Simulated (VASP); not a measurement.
# TiSb2 with LDA: from relaxation to properties, part 4 of 7

Aim: relax TiSb2 with LDA, compute its properties on that cell and hold them against experiment. The start is a cell from a database of measured crystal structures.

VASP 6.6.1, plane waves and PAW; the level of theory is named at each step.

Still holding for the runs below: The k-mesh is coarse for a metal.

So far. Step 5 (Band structure (LDA)): There is no gap at this level. Step 6 (Density of states (LDA)): The finer mesh and the other smearing move the Fermi level by -0.07 eV from the 5×5×5 run, one measure of the sampling error in the zero of the bands above. Of the states within 0.3 eV of the Fermi level, the largest shares in the PAW spheres are Ti d 46 % and Sb p 14 %. The rest lies in smaller channels or between the spheres.

### 7. Band structure (LDA + SOC)

This step: LDA, spin-orbit coupling; plane waves and PAW (Ti_sv, Sb) (VASP 6.6.1).

Levels along the symmetry lines show where the bands peak and cross; KPOINTS_OPT computes them in the converged potential. Spin-orbit coupling needs spinors and the noncollinear program, where each band holds one electron.

Contents of INCAR:

```
SYSTEM = TiSb2
PREC = Accurate
ENCUT = 400
EDIFF = 1E-06
NELM = 100
ISMEAR = 0
SIGMA = 0.05
LREAL = .FALSE.
ALGO = Normal
GGA = CA
LNONCOLLINEAR = .TRUE.
MAGMOM = 0 0 0 0 0 0 0 0 0 0 0 0 0 0 0 0 0 0
NBANDS = 56
GGA_COMPAT = .FALSE.
LASPH = .TRUE.
LSORBIT = .TRUE.
LMAXMIX = 4
LORBIT = 11
LWAVE = .FALSE.
LCHARG = .FALSE.
KPAR = 4
```

Contents of POSCAR:

```
TiSb2
1.0
   -3.2874838596      3.2874838596      2.8436838555
    3.2874838596     -3.2874838596      2.8436838555
    3.2874838596      3.2874838596     -2.8436838555
Ti Sb
2 4
Direct
    0.2500000000      0.2500000000      0.0000000000
    0.7500000000      0.7500000000      0.0000000000
    0.6533027737      0.1533027737      0.8066055473
    0.1533027737      0.3466972263      0.5000000000
    0.3466972263      0.8466972263      0.1933944527
    0.8466972263      0.6533027737      0.5000000000
```

Contents of KPOINTS:

```
Automatic mesh
0
Gamma
4 4 4
0 0 0
```

Contents of KPOINTS_OPT:

```
Line mode
16
Line-mode
Reciprocal
  0.00000000   0.00000000   0.00000000 GAMMA
  0.00000000   0.00000000   0.50000000 X

  0.00000000   0.00000000   0.50000000 X
 -0.50000000   0.50000000   0.50000000 M

 -0.50000000   0.50000000   0.50000000 M
  0.00000000   0.00000000   0.00000000 GAMMA

  0.00000000   0.00000000   0.00000000 GAMMA
  0.43705761   0.43705761  -0.43705761 Z

  0.43705761   0.43705761  -0.43705761 Z
  0.25000000   0.25000000   0.25000000 P

  0.25000000   0.25000000   0.25000000 P
  0.00000000   0.50000000   0.00000000 N

  0.00000000   0.50000000   0.00000000 N
 -0.43705761   0.56294239   0.43705761 Z1

 -0.43705761   0.56294239   0.43705761 Z1
 -0.50000000   0.50000000   0.50000000 M

  0.00000000   0.00000000   0.50000000 X
  0.25000000   0.25000000   0.25000000 P
```

PAW data sets: Ti_sv and Sb (LDA family, release 64).

The run is started by

```sh
$ mpirun -np 4 vasp_ncl
```

The program printed:

```text
[... set-up lines as in an earlier step ...]
 entering main loop
       N       E                     dE             d eps       ncg     rms          rms(c)
DAV:   1     0.425249964086E+03    0.42525E+03   -0.16413E+04  1480   0.127E+03
DAV:   2     0.164566801093E+02   -0.40879E+03   -0.39732E+03  1576   0.400E+02
DAV:   3    -0.354024220769E+02   -0.51859E+02   -0.50640E+02  2120   0.132E+02
DAV:   4    -0.414051379569E+02   -0.60027E+01   -0.59558E+01  2240   0.382E+01
DAV:   5    -0.418184739126E+02   -0.41334E+00   -0.41298E+00  2096   0.891E+00    0.150E+01
DAV:   6    -0.405778328792E+02    0.12406E+01   -0.27391E+01  2128   0.344E+01    0.761E+00
DAV:   7    -0.396478117686E+02    0.93002E+00   -0.10122E+01  1944   0.198E+01    0.524E+00
DAV:   8    -0.395128498656E+02    0.13496E+00   -0.84831E-01  1856   0.642E+00    0.650E-01
DAV:   9    -0.395150650594E+02   -0.22152E-02   -0.52809E-02  2088   0.150E+00    0.523E-01
DAV:  10    -0.395144408146E+02    0.62424E-03   -0.30048E-03  2096   0.469E-01    0.281E-01
DAV:  11    -0.395145074270E+02   -0.66612E-04   -0.15725E-03  1976   0.365E-01    0.587E-02
DAV:  12    -0.395144571932E+02    0.50234E-04   -0.31418E-04  1904   0.169E-01    0.307E-02
DAV:  13    -0.395144550278E+02    0.21654E-05   -0.30434E-05  2048   0.310E-02    0.423E-03
DAV:  14    -0.395144550469E+02   -0.19136E-07   -0.15506E-06  1360   0.659E-03
   1 F= -.39514455E+02 E0= -.39513752E+02  d E =-.140576E-02  mag=    -0.0000     0.0000    -0.0000
 Start KPOINTS_OPT (optional k-point list driver)
k-point batch [1-13\144]
       N       E                     dE             ncg
DAV:   1     0.205788257314E+04   -0.82937E+03     1520
DAV:   2    -0.326324549116E+04   -0.53211E+04     1584
DAV:   3    -0.391274317685E+04   -0.64950E+03     2032
DAV:   4    -0.398697233126E+04   -0.74229E+02     2280
DAV:   5    -0.399269515912E+04   -0.57228E+01     2072
DAV:   6    -0.399285357914E+04   -0.15842E+00     2256
DAV:   7    -0.399285940968E+04   -0.58305E-02     2120
DAV:   8    -0.399285950337E+04   -0.93687E-04     2136
DAV:   9    -0.399285950646E+04   -0.30884E-05     1600
DAV:  10    -0.399285950652E+04   -0.65380E-07     1336
[...]
k-point batch [144-144\144]
       N       E                     dE             ncg
DAV:   1     0.105171632379E+05   -0.78864E+03      112
DAV:   2     0.100974210093E+05   -0.41974E+03      120
DAV:   3     0.100434119570E+05   -0.54009E+02      168
DAV:   4     0.100376525924E+05   -0.57594E+01      168
DAV:   5     0.100372127260E+05   -0.43987E+00      168
DAV:   6     0.100372007685E+05   -0.11957E-01      160
DAV:   7     0.100372000829E+05   -0.68565E-03      168
DAV:   8     0.100372000707E+05   -0.12127E-04      160
DAV:   9     0.100372000702E+05   -0.57224E-06      128
```

Run time: 4.7 min. Hardware: 4 MPI ranks of Intel Xeon Platinum 8259CL at 2.50GHz (Skylake/Cascade Lake), shared host; peak memory 1.7 GiB; 19 min of CPU time.

Parts of OUTCAR (step 7):

```text
   k-points           NKPTS =     13   k-points in BZ     NKDIM =     13   number of bands    NBANDS=     56

   NELECT =      44.0000    total number of electrons

 E-fermi :  10.2477

 k-point     1 :       0.0000    0.0000    0.0000
  band No.  band energies     occupation
    ...
     40       7.8219      1.00000
     41       8.5213      1.00000
     42       8.5213      1.00000
     43       9.3110      1.00000
     44       9.3110      1.00000
     45      10.6630      0.00000
     46      10.6630      0.00000
     47      11.0393      0.00000
     48      11.0393      0.00000
     49      11.7322      0.00000
    ...

  Total        0.2113196      0.2113196     -0.0699126      0.0000000      0.0000000     -0.0000000
  in kB        2.7541139      2.7541139     -0.9111661      0.0000000      0.0000000     -0.0000000
  external PRESSURE =       1.5323539 kB  Pullay stress =       0.0000000 kB

 POSITION                                       TOTAL-FORCE (eV/Angst)
 -----------------------------------------------------------------------------------
      0.00000      0.00000      1.42184         0.000000     -0.000000     -0.000000
      0.00000      0.00000      4.26553        -0.000000     -0.000000     -0.000000
      1.00796      4.29544      0.00000        -0.018575     -0.018575      0.000000
      2.27952      1.00796      0.00000         0.018575     -0.018575     -0.000000
      2.27952     -1.00796      2.84368         0.018575      0.018575     -0.000000
      1.00796      2.27952      2.84368        -0.018575      0.018575     -0.000000
 -----------------------------------------------------------------------------------
    total drift:                                0.000000     -0.000000      0.000000

  FREE ENERGIE OF THE ION-ELECTRON SYSTEM (eV)
  ---------------------------------------------------
  free  energy   TOTEN  =       -39.5144550469 eV

  energy  without entropy=      -39.5130492857  energy(sigma->0) =      -39.51375217

 Spin-Orbit-Coupling matrix elements
 Ion:    1  E_soc:     -0.0129156
 Ion:    2  E_soc:     -0.0129156
 Ion:    3  E_soc:     -0.1277846
 Ion:    4  E_soc:     -0.1277846
 Ion:    5  E_soc:     -0.1277846
 Ion:    6  E_soc:     -0.1277846

 magnetization (x)
# of ion       s       p       d       tot
------------------------------------------
    1        0.000   0.000   0.000   0.000
    2        0.000   0.000   0.000   0.000
    3        0.000   0.000   0.000   0.000
    4       -0.000  -0.000   0.000  -0.000
    5        0.000   0.000   0.000   0.000
    6       -0.000  -0.000   0.000  -0.000
--------------------------------------------------
tot          0.000   0.000   0.000   0.000

 magnetization (y)
# of ion       s       p       d       tot
------------------------------------------
    1        0.000   0.000  -0.000  -0.000
    2        0.000   0.000  -0.000  -0.000
    3       -0.000  -0.000  -0.000  -0.000
    4        0.000   0.000   0.000   0.000
    5       -0.000  -0.000  -0.000  -0.000
    6        0.000   0.000   0.000   0.000
--------------------------------------------------
tot          0.000  -0.000  -0.000  -0.000

 magnetization (z)
# of ion       s       p       d       tot
------------------------------------------
    1        0.000   0.000   0.000   0.000
    2        0.000   0.000   0.000   0.000
    3        0.000   0.000   0.000   0.000
    4        0.000   0.000   0.000   0.000
    5        0.000   0.000   0.000   0.000
    6        0.000   0.000   0.000   0.000
--------------------------------------------------
tot          0.000   0.000   0.000   0.000

[... 7 parts as in an earlier step ...]

[... 9 further parts left out ...]
```

Numbers from this step:

```yaml
scf_cycles: 14
bands: 56
irreducible_k_points: 13
free_energy_toten: -39.51 eV
energy_at_zero_smearing: -39.51 eV
fermi_energy: 10.25 eV
pressure: 0.1532 GPa
```

On-site spin-orbit energy by atom:

| atom | on-site spin-orbit energy (eV) |
| --- | --- |
| Ti1 | -0.013 |
| Ti2 | -0.013 |
| Sb3 | -0.128 |
| Sb4 | -0.128 |
| Sb5 | -0.128 |
| Sb6 | -0.128 |

The electronic bands at the labelled points (eV, zero at the Fermi level; # counts the bands kept):

| point | #23 | #24 | #25 | #26 | #27 | #28 | #29 | #30 |
| --- | --- | --- | --- | --- | --- | --- | --- | --- |
| Γ | -1.73 | -1.73 | -0.94 | -0.94 | 0.42 | 0.42 | 0.79 | 0.79 |
| 0.47 of the way | -1.84 | -1.84 | -1.24 | -1.24 | 0.69 | 0.69 | 1.11 | 1.11 |
| X | -0.79 | -0.79 | -0.69 | -0.69 | 0.33 | 0.33 | 0.69 | 0.69 |
| 0.53 of the way | -0.67 | -0.67 | -0.28 | -0.28 | 0.17 | 0.17 | 0.33 | 0.33 |
| M | -0.56 | -0.56 | 0.61 | 0.61 | 0.63 | 0.63 | 0.65 | 0.65 |
| 0.47 of the way | -1.21 | -1.21 | -0.81 | -0.81 | 0.82 | 0.82 | 1.11 | 1.11 |
| Γ | -1.73 | -1.73 | -0.94 | -0.94 | 0.42 | 0.42 | 0.79 | 0.79 |
| 0.53 of the way | -0.79 | -0.79 | -0.34 | -0.34 | 0.41 | 0.41 | 0.46 | 0.46 |
| Z | -0.52 | -0.52 | 0.45 | 0.45 | 0.46 | 0.46 | 0.57 | 0.57 |
| 0.53 of the way | -0.90 | -0.90 | -0.20 | -0.20 | 0.02 | 0.02 | 0.78 | 0.78 |
| P | -1.12 | -1.12 | -1.12 | -1.12 | 0.02 | 0.02 | 0.02 | 0.02 |
| 0.47 of the way | -1.05 | -1.05 | -1.02 | -1.02 | 0.23 | 0.23 | 0.30 | 0.30 |
| N | -0.58 | -0.58 | -0.58 | -0.58 | 0.50 | 0.50 | 0.50 | 0.50 |
| 0.53 of the way | -0.36 | -0.36 | -0.25 | -0.25 | 0.27 | 0.27 | 0.79 | 0.79 |
| Z1 | -0.52 | -0.52 | 0.45 | 0.45 | 0.46 | 0.46 | 0.57 | 0.57 |
| 0.53 of the way | -0.56 | -0.56 | 0.57 | 0.57 | 0.59 | 0.59 | 0.63 | 0.63 |
| M | -0.56 | -0.56 | 0.61 | 0.61 | 0.63 | 0.63 | 0.65 | 0.65 |
| jump to X | -0.79 | -0.79 | -0.69 | -0.69 | 0.33 | 0.33 | 0.69 | 0.69 |
| 0.47 of the way | -1.50 | -1.50 | -0.49 | -0.49 | 0.31 | 0.31 | 0.51 | 0.51 |
| P | -1.12 | -1.12 | -1.12 | -1.12 | 0.02 | 0.02 | 0.02 | 0.02 |

Of the projections kept (Ti, Sb), the largest for each band there; the rest of the weight can lie on other orbitals:

| point | #23 | #24 | #25 | #26 | #27 | #28 | #29 | #30 |
| --- | --- | --- | --- | --- | --- | --- | --- | --- |
| Γ | Ti 0.66 | Ti 0.66 | Ti 0.91 | Ti 0.91 | Ti 0.89 | Ti 0.89 | Ti 0.98 | Ti 0.98 |
| X | Ti 0.93 | Ti 0.93 | Ti 0.71 | Ti 0.71 | Sb 0.63 | Sb 0.63 | Ti 0.97 | Ti 0.97 |
| M | Ti 0.79 | Ti 0.79 | Sb 0.58 | Sb 0.58 | Sb 0.60 | Sb 0.60 | Ti 0.97 | Ti 0.97 |
| Γ | Ti 0.66 | Ti 0.66 | Ti 0.91 | Ti 0.91 | Ti 0.89 | Ti 0.89 | Ti 0.98 | Ti 0.98 |
| Z | Ti 0.96 | Ti 0.96 | Sb 0.53 | Sb 0.53 | Sb 0.56 | Sb 0.56 | Ti 0.96 | Ti 0.96 |
| P | Sb 0.60 | Sb 0.60 | Sb 0.60 | Sb 0.60 | Ti 0.88 | Ti 0.88 | Ti 0.88 | Ti 0.88 |

There is no gap at this level.

Of the bands kept, 4 cross the Fermi level on this path (spinor bands, one electron each).

### 8. Volume scan with LDA, volume scale 0.94

This step: LDA; plane waves and PAW (Ti_sv, Sb) (VASP 6.6.1).

An equation of state needs energies on both sides of the minimum, all on one mesh and cutoff.

Contents of INCAR:

```
SYSTEM = TiSb2
PREC = Accurate
ENCUT = 400
EDIFF = 1E-06
NELM = 100
ISMEAR = 0
SIGMA = 0.05
LREAL = .FALSE.
ALGO = Normal
GGA = CA
NBANDS = 28
LASPH = .TRUE.
LORBIT = 11
LWAVE = .FALSE.
LCHARG = .FALSE.
KPAR = 4
ISIF = 2
```

Changes to POSCAR since step 7:

```diff
@@ -2,5 +2,5 @@
 1.0
-   -3.2874838596      3.2874838596      2.8436838555
-    3.2874838596     -3.2874838596      2.8436838555
-    3.2874838596      3.2874838596     -2.8436838555
+   -3.2203735215      3.2203735215      2.7856332024
+    3.2203735215     -3.2203735215      2.7856332024
+    3.2203735215      3.2203735215     -2.7856332024
 Ti Sb
```

Contents of KPOINTS:

```
Automatic mesh
0
Gamma
5 5 5
0 0 0
```

The run is started by

```sh
$ mpirun -np 4 vasp_std
```

The program printed:

```text
[... set-up lines as in an earlier step ...]
 entering main loop
       N       E                     dE             d eps       ncg     rms          rms(c)
DAV:   1     0.398212745640E+03    0.39821E+03   -0.16917E+04  1032   0.128E+03
DAV:   2     0.918283291087E+01   -0.38903E+03   -0.38043E+03  1084   0.388E+02
DAV:   3    -0.367046573887E+02   -0.45887E+02   -0.44937E+02  1664   0.121E+02
DAV:   4    -0.409135941214E+02   -0.42089E+01   -0.41889E+01  1600   0.318E+01
DAV:   5    -0.411308320057E+02   -0.21724E+00   -0.21719E+00  1444   0.600E+00    0.156E+01
DAV:   6    -0.399948170477E+02    0.11360E+01   -0.22264E+01  1432   0.317E+01    0.709E+00
DAV:   7    -0.392425670461E+02    0.75225E+00   -0.80384E+00  1392   0.175E+01    0.543E+00
DAV:   8    -0.391053833698E+02    0.13718E+00   -0.82777E-01  1284   0.668E+00    0.579E-01
DAV:   9    -0.391056220566E+02   -0.23869E-03   -0.46474E-02  1512   0.164E+00    0.432E-01
DAV:  10    -0.391051853298E+02    0.43673E-03   -0.50404E-03  1468   0.667E-01    0.684E-02
DAV:  11    -0.391051724626E+02    0.12867E-04   -0.47630E-04  1300   0.182E-01    0.540E-02
DAV:  12    -0.391051679608E+02    0.45018E-05   -0.85697E-05  1392   0.621E-02    0.548E-03
DAV:  13    -0.391051681437E+02   -0.18294E-06   -0.24363E-06  1124   0.122E-02
   1 F= -.39105168E+02 E0= -.39104196E+02  d E =-.194358E-02
```

Run time: 12 s. Hardware: 4 MPI ranks; peak memory 0.72 GiB.

Parts of OUTCAR (step 8):

```text
   ENCUT  =  400.0 eV  29.40 Ry    5.42 a.u.   8.71  8.71  8.71*2*pi/ulx,y,z

   NELECT =      44.0000    total number of electrons

 E-fermi :  11.2255

 k-point     1 :       0.0000    0.0000    0.0000
  band No.  band energies     occupation
    ...
     18       7.8276      2.00000
     19       7.8276      2.00000
     20       8.6401      2.00000
     21       9.2700      2.00000
     22      10.1151      2.00000
     23      11.6071      0.00000
     24      11.9832      0.00000
     25      12.8753      0.00000
     26      12.8753      0.00000
     27      13.1281      0.00000
    ...

  Total        5.7216229      5.7216229      4.9411361      0.0000000      0.0000000      0.0000000
  in kB       79.3292587     79.3292587     68.5079516      0.0000000      0.0000000      0.0000000
  external PRESSURE =      75.7221563 kB  Pullay stress =       0.0000000 kB

 POSITION                                       TOTAL-FORCE (eV/Angst)
 -----------------------------------------------------------------------------------
      0.00000      0.00000      1.39282        -0.000000      0.000000     -0.000000
      0.00000      0.00000      4.17845        -0.000000      0.000000     -0.000000
      0.98738      4.20776      0.00000         0.050312      0.050312      0.000000
      2.23299      0.98738      0.00000        -0.050312      0.050312     -0.000000
      2.23299     -0.98738      2.78563        -0.050312     -0.050312     -0.000000
      0.98738      2.23299      2.78563         0.050312     -0.050312     -0.000000
 -----------------------------------------------------------------------------------
    total drift:                                0.000000     -0.000000      0.000000

  FREE ENERGIE OF THE ION-ELECTRON SYSTEM (eV)
  ---------------------------------------------------
  free  energy   TOTEN  =       -39.1051681437 eV

  energy  without entropy=      -39.1032245611  energy(sigma->0) =      -39.10419635

[... 4 parts as in an earlier step ...]

[... 12 further parts left out ...]
```

The scan keeps the cell's shape and the fractional positions fixed.

Numbers from this step:

```yaml
scf_cycles: 13
bands: 28
irreducible_k_points: 18
free_energy_toten: -39.11 eV
energy_at_zero_smearing: -39.10 eV
fermi_energy: 11.23 eV
pressure: 7.572 GPa
```

Force by atom:

| atom | x (eV/Å) | y (eV/Å) | z (eV/Å) | size |
| --- | --- | --- | --- | --- |
| Ti1 | 0.0000 | 0.0000 | 0.0000 | 0.0000 |
| Ti2 | 0.0000 | 0.0000 | 0.0000 | 0.0000 |
| Sb3 | 0.0503 | 0.0503 | 0.0000 | 0.0712 |
| Sb4 | -0.0503 | 0.0503 | 0.0000 | 0.0712 |
| Sb5 | -0.0503 | -0.0503 | 0.0000 | 0.0712 |
| Sb6 | 0.0503 | -0.0503 | 0.0000 | 0.0712 |

The pressure here is 7.57 GPa.

### 9. Volume scan with LDA, volume scale 0.96

INCAR is that of step 8.

Changes to POSCAR since step 8:

```diff
@@ -2,5 +2,5 @@
 1.0
-   -3.2203735215      3.2203735215      2.7856332024
-    3.2203735215     -3.2203735215      2.7856332024
-    3.2203735215      3.2203735215     -2.7856332024
+   -3.2430529555      3.2430529555      2.8052509840
+    3.2430529555     -3.2430529555      2.8052509840
+    3.2430529555      3.2430529555     -2.8052509840
 Ti Sb
```

KPOINTS is that of step 8.

The run is started by

```sh
$ mpirun -np 4 vasp_std
```

The program printed:

```text
[... set-up lines as in an earlier step ...]
 entering main loop
       N       E                     dE             d eps       ncg     rms          rms(c)
DAV:   1     0.391033016395E+03    0.39103E+03   -0.17006E+04  1024   0.128E+03
DAV:   2     0.955553285942E+01   -0.38148E+03   -0.37242E+03  1088   0.386E+02
DAV:   3    -0.367672912624E+02   -0.46323E+02   -0.45265E+02  1656   0.118E+02
DAV:   4    -0.410764155702E+02   -0.43091E+01   -0.42874E+01  1568   0.318E+01
DAV:   5    -0.413221583100E+02   -0.24574E+00   -0.24564E+00  1484   0.630E+00    0.152E+01
DAV:   6    -0.401853646104E+02    0.11368E+01   -0.24846E+01  1436   0.327E+01    0.723E+00
DAV:   7    -0.393384234571E+02    0.84694E+00   -0.88920E+00  1376   0.183E+01    0.530E+00
DAV:   8    -0.392027893187E+02    0.13563E+00   -0.85922E-01  1296   0.668E+00    0.586E-01
DAV:   9    -0.392028688326E+02   -0.79514E-04   -0.46165E-02  1496   0.164E+00    0.429E-01
DAV:  10    -0.392023567433E+02    0.51209E-03   -0.56499E-03  1536   0.697E-01    0.695E-02
DAV:  11    -0.392023328133E+02    0.23930E-04   -0.56867E-04  1324   0.200E-01    0.530E-02
DAV:  12    -0.392023272213E+02    0.55920E-05   -0.88538E-05  1516   0.608E-02    0.505E-03
DAV:  13    -0.392023273823E+02   -0.16097E-06   -0.24791E-06  1088   0.112E-02
   1 F= -.39202327E+02 E0= -.39201360E+02  d E =-.193470E-02
```

Run time: 11 s. Hardware: 4 MPI ranks; peak memory 0.73 GiB.

OUTCAR, selected parts (step 9):

```text
   ENCUT  =  400.0 eV  29.40 Ry    5.42 a.u.   8.77  8.77  8.77*2*pi/ulx,y,z

   NELECT =      44.0000    total number of electrons

 E-fermi :  10.9148

 k-point     1 :       0.0000    0.0000    0.0000
  band No.  band energies     occupation
    ...
     18       7.5838      2.00000
     19       7.5838      2.00000
     20       8.3404      2.00000
     21       9.0067      2.00000
     22       9.8343      2.00000
     23      11.2807      0.00000
     24      11.6591      0.00000
     25      12.4883      0.00000
     26      12.4883      0.00000
     27      12.7658      0.00000
    ...

  Total        3.6653382      3.6653382      3.1666671      0.0000000      0.0000000      0.0000000
  in kB       49.7605123     49.7605123     42.9905690      0.0000000      0.0000000      0.0000000
  external PRESSURE =      47.5038645 kB  Pullay stress =       0.0000000 kB

 POSITION                                       TOTAL-FORCE (eV/Angst)
 -----------------------------------------------------------------------------------
      0.00000      0.00000      1.40263        -0.000000      0.000000     -0.000000
      0.00000      0.00000      4.20788        -0.000000     -0.000000     -0.000000
      0.99434      4.23739      0.00000         0.030913      0.030913     -0.000000
      2.24871      0.99434      0.00000        -0.030913      0.030913     -0.000000
      2.24871     -0.99434      2.80525        -0.030913     -0.030913      0.000000
      0.99434      2.24871      2.80525         0.030913     -0.030913      0.000000
 -----------------------------------------------------------------------------------
    total drift:                                0.000000     -0.000000      0.000000

  FREE ENERGIE OF THE ION-ELECTRON SYSTEM (eV)
  ---------------------------------------------------
  free  energy   TOTEN  =       -39.2023273823 eV

  energy  without entropy=      -39.2003926864  energy(sigma->0) =      -39.20136003

[... 5 parts as in an earlier step ...]

[... 11 further parts left out ...]
```

This step gave:

* free energy (TOTEN): -39.20 eV
* energy at zero smearing: -39.20 eV
* Fermi energy: 10.91 eV
* pressure: 4.750 GPa

The pressure falls from 7.57 to 4.75 GPa.

The run ends at a pressure of 4.75 GPa, with forces up to 0.044 eV/Å.

(Continued in part 5 of 7.)

[Lines on the potential files, build, host, timing and source positions are cut from VASP's logs without a mark.]

[Logs are printed without paths, hosts, clocks, repeated set-up lines and the standing remarks that a program may print on its own settings, such as how far it seeks lower states.]

[Hosts, paths, dates, database ids (printed as entryN), source tags and the programs' standing remarks are cut or masked in the printed files.]

[A measured line is paired with the nearest computed mode of its activity, which favours agreement.]

[In band tables of VASP the shares of atoms and orbitals are scaled to a sum of 1 inside the atoms' spheres.]
